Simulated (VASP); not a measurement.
# ZrAg2 (I4/mmm) in VASP: notebook

ZrAg2 is run at these levels: PBEsol; tasks: single point.

Program: VASP 6.6.1. These are calculated values, not measurements. Logs are shortened: lines on timing, memory, paths and dates and some standing lists are left out, and cuts for length are marked.

## (1) The cell of the first run

Symmetry: I4/mmm, No. 139, tetragonal system. Conventional cell: a = 3.547 Å, b = 3.547 Å, c = 8.847 Å, α = 90.00°, β = 90.00°, γ = 90.00°. Zr (site symmetry 4/mmm) has 10 Ag at 2.90 to 2.94 Å and 4 Zr at 3.55 Å within 3.8 Å. Ag (site symmetry 4mm) has 9 Ag at 2.86 to 3.55 Å and 5 Zr at 2.90 to 2.94 Å within 3.8 Å.

## (2) Single point, PBEsol (biaxial strain in the a-b plane: +1.0 %)

Input file INCAR:

```
PREC = Accurate ; ENCUT = 520
EDIFF = 1E-7 ; ISMEAR = 0
SIGMA = 0.1 ; LREAL = F
LASPH = T ; NELM = 80
ALGO = Fast ; ISIF = 2
LWAVE = F ; LCHARG = T
GGA = PS ; LELF = T
LVHAR = T ; NBANDS = 43
```

Input file KPOINTS:

```
Automatic mesh
0
Gamma
  10 10 4
```

Input file POSCAR:

```
ZrAg2
1.0
    3.5468281415      0.0000000000      0.0000000000
    0.0000000000      3.5468281415      0.0000000000
    0.0000000000      0.0000000000      8.8469092724
Zr Ag
2 4
Direct
    0.0000000000      0.0000000000      0.0000000000
    0.5000000000      0.5000000000      0.5000000000
    0.5000000000      0.5000000000      0.1723394384
    0.0000000000      0.0000000000      0.3276605616
    0.0000000000      0.0000000000      0.6723394384
    0.5000000000      0.5000000000      0.8276605616
```

Potentials or basis: VASP PAW PBE potentials, release 64 (Zr_sv, Ag).

Command:

```bash
> cat potpaw_PBE.64/Zr_sv/POTCAR potpaw_PBE.64/Ag/POTCAR > POTCAR
> mpirun -np 1 vasp_std > vasp.out
```

OUTCAR:

```text
PREC = Accurate
   ENCUT = 520
   EDIFF = 1E-7
   ISMEAR = 0
   LREAL = F
   LASPH = T
   NELM = 80
   ISIF = 2
   GGA = PS

 ion  position               nearest neighbor table
   1  0.000  0.000  0.000-   4 2.90   5 2.90   3 2.94   6 2.94   3 2.94   6 2.94   3 2.94   6 2.94
                             3 2.94   6 2.94
   2  0.500  0.500  0.500-   3 2.90   6 2.90   5 2.94   4 2.94   4 2.94   5 2.94   4 2.94   5 2.94
                             4 2.94   5 2.94
   3  0.500  0.500  0.172-   4 2.86   4 2.86   4 2.86   4 2.86   2 2.90   1 2.94   1 2.94   1 2.94
                             1 2.94   6 3.05
   4  0.000  0.000  0.328-   3 2.86   3 2.86   3 2.86   3 2.86   1 2.90   2 2.94   2 2.94   2 2.94
                             2 2.94   5 3.05
   5  0.000  0.000  0.672-   6 2.86   6 2.86   6 2.86   6 2.86   1 2.90   2 2.94   2 2.94   2 2.94
                             2 2.94   4 3.05
   6  0.500  0.500  0.828-   5 2.86   5 2.86   5 2.86   5 2.86   2 2.90   1 2.94   1 2.94   1 2.94
                             1 2.94   3 3.05

  LATTYP: Found a simple tetragonal cell.
 ALAT       =     3.5468281415
 C/A-ratio  =     2.4943157434

  Lattice vectors:

 A1 = (   3.5468281415,   0.0000000000,   0.0000000000)
 A2 = (   0.0000000000,   3.5468281415,   0.0000000000)
 A3 = (   0.0000000000,   0.0000000000,   8.8469092724)

Analysis of symmetry for initial positions (statically):
=====================================================================
 Subroutine PRICEL returns following result:

  LATTYP: Found a body centered tetragonal cell.
 ALAT       =     3.5468281415
 C/A-ratio  =     2.4943157434

  Lattice vectors:

 A1 = (  -1.7734140707,   1.7734140708,   4.4234546362)
 A2 = (   1.7734140708,  -1.7734140708,   4.4234546362)
 A3 = (   1.7734140707,   1.7734140707,  -4.4234546362)

   2 primitive cells build up your supercell.

 Routine SETGRP: Setting up the symmetry group for a
 simple tetragonal supercell.

 Subroutine GETGRP returns: Found 16 space group operations
 (whereof 16 operations were pure point group operations)
 out of a pool of 16 trial point group operations.

The static configuration has the point symmetry D_4h.

Analysis of symmetry for dynamics (positions and initial velocities):
=====================================================================
 Subroutine PRICEL returns following result:

  LATTYP: Found a body centered tetragonal cell.
 ALAT       =     3.5468281415
 C/A-ratio  =     2.4943157434

  Lattice vectors:

 A1 = (  -1.7734140707,   1.7734140708,   4.4234546362)
 A2 = (   1.7734140708,  -1.7734140708,   4.4234546362)
 A3 = (   1.7734140707,   1.7734140707,  -4.4234546362)

   2 primitive cells build up your supercell.

 Routine SETGRP: Setting up the symmetry group for a
 simple tetragonal supercell.

 Subroutine GETGRP returns: Found 16 space group operations
 (whereof 16 operations were pure point group operations)
 out of a pool of 16 trial point group operations.

The dynamic configuration has the point symmetry D_4h.

 Subroutine INISYM returns: Found 16 space group operations
 (whereof 16 operations are pure point group operations),
 and found     2 'primitive' translations

----------------------------------------------------------------------------------------

                                     Primitive cell

  volume of cell :      55.6470

  direct lattice vectors                    reciprocal lattice vectors
    -1.773414071  1.773414071  4.423454636     0.000000000  0.281942051  0.113033826
     1.773414071 -1.773414071  4.423454636     0.281942051  0.000000000  0.113033826
     1.773414071  1.773414071 -4.423454636     0.281942051  0.281942051 -0.000000000

  length of vectors
     5.084972552  5.084972552  5.084972552     0.303756425  0.303756425  0.398726272

  position of ions in fractional coordinates (direct lattice)
     0.000000000  0.000000000  0.000000000
     0.672339438  0.672339438  1.000000000
     0.327660562  0.327660562  1.000000000

  ion indices of the primitive-cell ions
   primitive index   ion index
                 1           1
                 2           5
                 3           4

----------------------------------------------------------------------------------------

 KPOINTS: Automatic mesh

Automatic generation of k-mesh.
 Grid dimensions read from file:
 generate k-points for:   10   10    4

 Generating k-lattice:

  Cartesian coordinates                     Fractional coordinates (reciprocal lattice)
     0.028194205  0.000000000  0.000000000     0.100000000  0.000000000  0.000000000
     0.000000000  0.028194205  0.000000000     0.000000000  0.100000000  0.000000000
     0.000000000  0.000000000  0.028258456     0.000000000  0.000000000  0.250000000

  Length of vectors
     0.028194205  0.028194205  0.028258456

  Shift w.r.t. Gamma in fractional coordinates (k-lattice)
     0.000000000  0.000000000  0.000000000

 Subroutine IBZKPT returns following result:
 ===========================================

 Found     63 irreducible k-points:

 Following reciprocal coordinates:
            Coordinates               Weight
  0.000000  0.000000  0.000000      1.000000
  0.100000  0.000000  0.000000      4.000000
  0.200000  0.000000  0.000000      4.000000
  0.300000  0.000000  0.000000      4.000000
  0.400000  0.000000  0.000000      4.000000
  0.500000  0.000000  0.000000      2.000000
[... 16 lines left out ...]
  0.100000  0.000000  0.250000      8.000000
  0.200000  0.000000  0.250000      8.000000
 [... further k-points ...]
   k-points           NKPTS =     63   k-points in BZ     NKDIM =     63   number of bands    NBANDS=     43
   number of dos      NEDOS =    301   number of ions     NIONS =      6
   total plane-waves  NPLWV =  54880
   dimension x,y,z NGX =    28 NGY =   28 NGZ =   70
   dimension x,y,z NGXF=    56 NGYF=   56 NGZF=  140
   ions per type =               2   4
   NGX,Y,Z   is equivalent  to a cutoff of  13.12, 13.12, 13.15 a.u.
   NGXF,Y,Z  is equivalent  to a cutoff of  26.25, 26.25, 26.31 a.u.
 SYSTEM =  unknown system
   PREC   = accura    normal or accurate (medium, high low for compatibility)
   ISTART =      0    job   : 0-new  1-cont  2-samecut
   ICHARG =      2    charge: 1-file 2-atom 10-const
   ISPIN  =      1    spin polarized calculation?
   LNONCOLLINEAR =      F non collinear calculations
   LSORBIT =      F    spin-orbit coupling
   LASPH  =      T    aspherical Exc in radial PAW
   ENCUT  =  520.0 eV  38.22 Ry    6.18 a.u.   6.59  6.59 16.45*2*pi/ulx,y,z
   NELM   =     80;   NELMIN=  2; NELMDL= -5     # of ELM steps
   EDIFF  = 0.1E-06   stopping-criterion for ELM
   LREAL  =      F    real-space projection
   EDIFFG = 0.1E-05   stopping-criterion for IOM
   NSW    =      0    number of steps for IOM
   IBRION =     -1    ionic relax: 0-MD 1-quasi-New 2-CG
   NFREE  =      0    steps in history (QN), initial steepest desc. (CG)
   ISIF   =      2    stress and relaxation
   ISYM   =      2    0-nonsym 1-usesym 2-fastsym
   POTIM  = 0.5000    time-step for ionic-motion
   TEBEG  =    0.0;   TEEND  =   0.0 temperature during run
   PSTRESS=    0.0 pullay stress
   NELECT =      68.0000    total number of electrons
   NUPDOWN=      -1.0000    fix difference up-down
   EMIN   =  10.00;   EMAX   =-10.00  energy-range for DOS
   EFERMI =   0.00;   METHOD = LEGACY
   ISMEAR =     0;   SIGMA  =   0.10  broadening in eV -4-tet -1-fermi 0-gaus
   EFERMI_NEDOS =   21; number of points for ismear=-14 and -15
   IALGO  =     68    algorithm
   IMIX   =      4    mixing-type and parameters
     AMIX     =   0.40;   BMIX     =  1.00
     AMIX_MAG =   1.60;   BMIX_MAG =  1.00
  volume/ion in A,a.u.               =      18.55       125.17
  Fermi-wavevector in a.u.,A,eV,Ry     =   1.389165  2.625141 26.256244  1.929780
  Thomas-Fermi vector in A             =   2.513222
   LORBIT       =      0    0 simple, 1 ext, 2 COOP (PROOUT), +10 PAW based schemes
   GGA     = PS    functional components
   LHFCALC =     F    Hartree Fock is set to
   AEXX    =    0.0000 exact exchange contribution
   IVDW    =     0    specifies the selected vdW correction
   LEPSILON=     F    determine dielectric tensor
   LRPA    =     F    only Hartree local field effects (RPA)
 non-spin polarized calculation
 RMM-DIIS sequential band-by-band and
 Gauss-broadening in eV      SIGMA  =   0.10
  energy-cutoff  :      520.00
  volume of cell :      111.29
 maximum number of plane-waves:      3031
 NGX is ok and might be reduce to    28
   NGX = 13   NGY = 13   NGZ = 33

 number of electron      67.9999977 magnetization

 Free energy of the ion-electron system (eV)
  ---------------------------------------------------
  ext. energy  EPLUGINS =         0.00000000
  ---------------------------------------------------
  free energy    TOTEN  =       -31.96702068 eV

  energy without entropy =      -31.95186419  energy(sigma->0) =      -31.95944244

 E-fermi :   9.3298     XC(G=0): -12.1109

 val. band max:        9.3265000753   @ k =   0.2000   0.0000   0.0000
 cond. band min:       9.3374711104   @ k =   0.4000   0.0000   0.2500
 fundamental gap:      0.0109710352
 Fermi energy:         9.3297894496

 k-point     1 :       0.0000    0.0000    0.0000
  band No.  band energies     occupation
      1     -40.0594      2.00000
      2     -40.0586      2.00000
      3     -18.2304      2.00000
      4     -18.2178      2.00000
      5     -17.9668      2.00000
      6     -17.9668      2.00000
[... 35 lines left out ...]
     42      12.0538      0.00000
     43      14.1597      0.00000

 k-point     2 :       0.1000    0.0000    0.0000
  band No.  band energies     occupation
      1     -40.0581      2.00000
      2     -40.0574      2.00000
      3     -18.2276      2.00000
      4     -18.2157      2.00000
      5     -17.9865      2.00000
      6     -17.9850      2.00000
[... 1004 lines left out ...]
 k-point    24 :       0.2000    0.0000    0.2500
  band No.  band energies     occupation
      1     -40.0546      2.00000
      2     -40.0542      2.00000
      3     -18.2190      2.00000
      4     -18.2119      2.00000
      5     -18.0377      2.00000
      6     -18.0366      2.00000
[... 35 lines left out ...]
     42      12.1111      0.00000
     43      13.2614      0.00000

 [... further k-points ...]

------------------------ aborting loop because EDIFF is reached ----------------------------------------

  FORCE on cell =-STRESS in cart. coord.  units (eV):
  Direction    XX          YY          ZZ          XY          YZ          ZX
  --------------------------------------------------------------------------------------
  -------------------------------------------------------------------------------------
  Total       -1.5961690     -1.5961690     -0.4912899      0.0000000      0.0000000      0.0000000
  in kB      -22.9782842    -22.9782842     -7.0725585      0.0000000      0.0000000      0.0000000
  external PRESSURE =     -17.6763756 kB  Pullay stress =       0.0000000 kB

 VOLUME and BASIS-vectors are now :
 -----------------------------------------------------------------------------
  energy-cutoff  :      520.00
  volume of cell :      111.29
      direct lattice vectors                 reciprocal lattice vectors
     3.546828141  0.000000000  0.000000000     0.281942051  0.000000000  0.000000000
     0.000000000  3.546828141  0.000000000     0.000000000  0.281942051  0.000000000
     0.000000000  0.000000000  8.846909272     0.000000000  0.000000000  0.113033826

 POSITION                                       TOTAL-FORCE (eV/Angst)
 -----------------------------------------------------------------------------------
      0.00000      0.00000      0.00000        -0.000000      0.000000     -0.000000
      1.77341      1.77341      4.42345        -0.000000      0.000000     -0.000000
      1.77341      1.77341      1.52467         0.000000     -0.000000     -0.048387
      0.00000      0.00000      2.89878        -0.000000      0.000000      0.048387
      0.00000      0.00000      5.94813        -0.000000      0.000000     -0.048387
      1.77341      1.77341      7.32224        -0.000000     -0.000000      0.048387
 -----------------------------------------------------------------------------------
    total drift:                                0.000000      0.000000      0.000000

  FREE ENERGIE OF THE ION-ELECTRON SYSTEM (eV)
  ---------------------------------------------------
  free  energy   TOTEN  =       -31.9670206840 eV

  energy  without entropy=      -31.9518641897  energy(sigma->0) =      -31.95944244
```

Wall time 6.8 min (1 thread of AMD EPYC 9R45 (Zen 5), shared host); peak memory 0.36 GiB.

What came out:

| Quantity | Value |
| --- | --- |
| Free energy | -31.9670 eV |
| Pressure | -1.8 GPa |
| Largest force | 0.048 eV/Å |
| Band gap on the k mesh | zero (bands 34 and 35 overlap by 0.09 eV) |

Forces on the atoms (eV/Å):
```
Zr   0.000  0.000  0.000
Zr   0.000  0.000  0.000
Ag   0.000  0.000 -0.048
Ag   0.000  0.000  0.048
Ag   0.000  0.000 -0.048
Ag   0.000  0.000  0.048
```

Levels at points of the mesh, in eV from the Fermi level:
| k point | band 31 | band 32 | band 33 | band 34 | band 35 | band 36 | band 37 | band 38 |
| --- | --- | --- | --- | --- | --- | --- | --- | --- |
| (0.00, 0.00, 0.00) | -3.79 | -1.82 | -0.21 | -0.19 | 0.65 | 0.65 | 1.88 | 2.02 |
| (0.50, 0.00, 0.00) | -2.31 | -2.31 | -0.92 | -0.92 | 0.13 | 0.13 | 1.28 | 1.28 |
| (0.50, 0.50, 0.00) | -2.10 | -2.10 | -0.68 | -0.68 | 0.86 | 0.86 | 0.95 | 0.95 |
| (0.00, 0.00, 0.50) | -2.67 | -2.67 | -0.20 | -0.20 | 1.16 | 1.16 | 1.16 | 1.16 |
| (0.50, 0.00, 0.50) | -2.40 | -2.40 | -0.32 | -0.32 | 0.52 | 0.52 | 0.68 | 0.68 |
| (0.50, 0.50, 0.50) | -1.61 | -1.61 | -1.61 | -1.61 | 0.63 | 0.63 | 2.48 | 2.48 |

Caveat: the cell differs from its parent crystal (biaxial strain in the a-b plane: +1.0 %); the PAW data sets were made with another functional, which shifts forces and pressure a little.

## (3) Single point, PBEsol (biaxial strain in the a-b plane: +2.0 %, then relaxed in part)

Input file INCAR:

```
SYSTEM = ZrAg2
PREC = Accurate
ENCUT = 520
EDIFF = 1E-7
ISMEAR = 0
SIGMA = 0.1
LREAL = .False.
LASPH = .True.
NELM = 60
ALGO = Fast
ISIF = 2
LWAVE = .False.
LCHARG = .False.
GGA = PS
NBANDS = 43
```

Input file KPOINTS:

```
Automatic mesh
0
Gamma
  10 10 4
  0 0 0
```

Input file POSCAR:

```
ZrAg2
1.0
    3.5819452518      0.0000000000      0.0000000000
    0.0000000000      3.5819452518      0.0000000000
    0.0000000000      0.0000000000      8.7454861162
Zr Ag
2 4
Direct
    0.0000000000      0.0000000000      0.0000000000
    0.5000000000      0.5000000000      0.5000000000
    0.5000000000      0.5000000000      0.1709532117
    0.0000000000      0.0000000000      0.3290467883
    0.0000000000      0.0000000000      0.6709532117
    0.5000000000      0.5000000000      0.8290467883
```

Potentials or basis: VASP PAW PBE potentials, release 64 (Zr_sv, Ag).

Command:

```bash
> cat potpaw_PBE.64/Zr_sv/POTCAR potpaw_PBE.64/Ag/POTCAR > POTCAR
> mpirun -np 1 vasp_std > vasp.out
```

It took 7.1 min on 1 thread of AMD EPYC 9R45 (Zen 5), shared host; peak memory 0.36 GiB.

The run converged. Its results:

* Free energy: -31.9310 eV
* Pressure: -2.5 GPa
* Band gap on the k mesh: zero (bands 34 and 35 overlap by 0.05 eV)

Stress tensor (GPa, compression positive):
```
-3.70  0.00  0.00
 0.00 -3.70  0.00
 0.00  0.00 -0.11
```

Levels at points of the mesh, in eV from the Fermi level:
| k point | band 31 | band 32 | band 33 | band 34 | band 35 | band 36 | band 37 | band 38 |
| --- | --- | --- | --- | --- | --- | --- | --- | --- |
| (0.00, 0.00, 0.00) | -3.74 | -1.83 | -0.17 | -0.13 | 0.59 | 0.59 | 1.87 | 1.96 |
| (0.50, 0.00, 0.00) | -2.27 | -2.27 | -0.95 | -0.95 | 0.15 | 0.15 | 1.30 | 1.30 |
| (0.50, 0.50, 0.00) | -2.07 | -2.07 | -0.75 | -0.75 | 0.76 | 0.76 | 0.93 | 0.93 |
| (0.00, 0.00, 0.50) | -2.66 | -2.66 | -0.15 | -0.15 | 1.08 | 1.08 | 1.08 | 1.08 |
| (0.50, 0.00, 0.50) | -2.44 | -2.44 | -0.28 | -0.28 | 0.58 | 0.58 | 0.79 | 0.79 |
| (0.50, 0.50, 0.50) | -1.63 | -1.63 | -1.63 | -1.63 | 0.49 | 0.49 | 2.42 | 2.42 |

Caveat: the cell differs from its parent crystal (biaxial strain in the a-b plane: +2.0 %, then relaxed in part); the PAW data sets were made with another functional, which shifts forces and pressure a little.
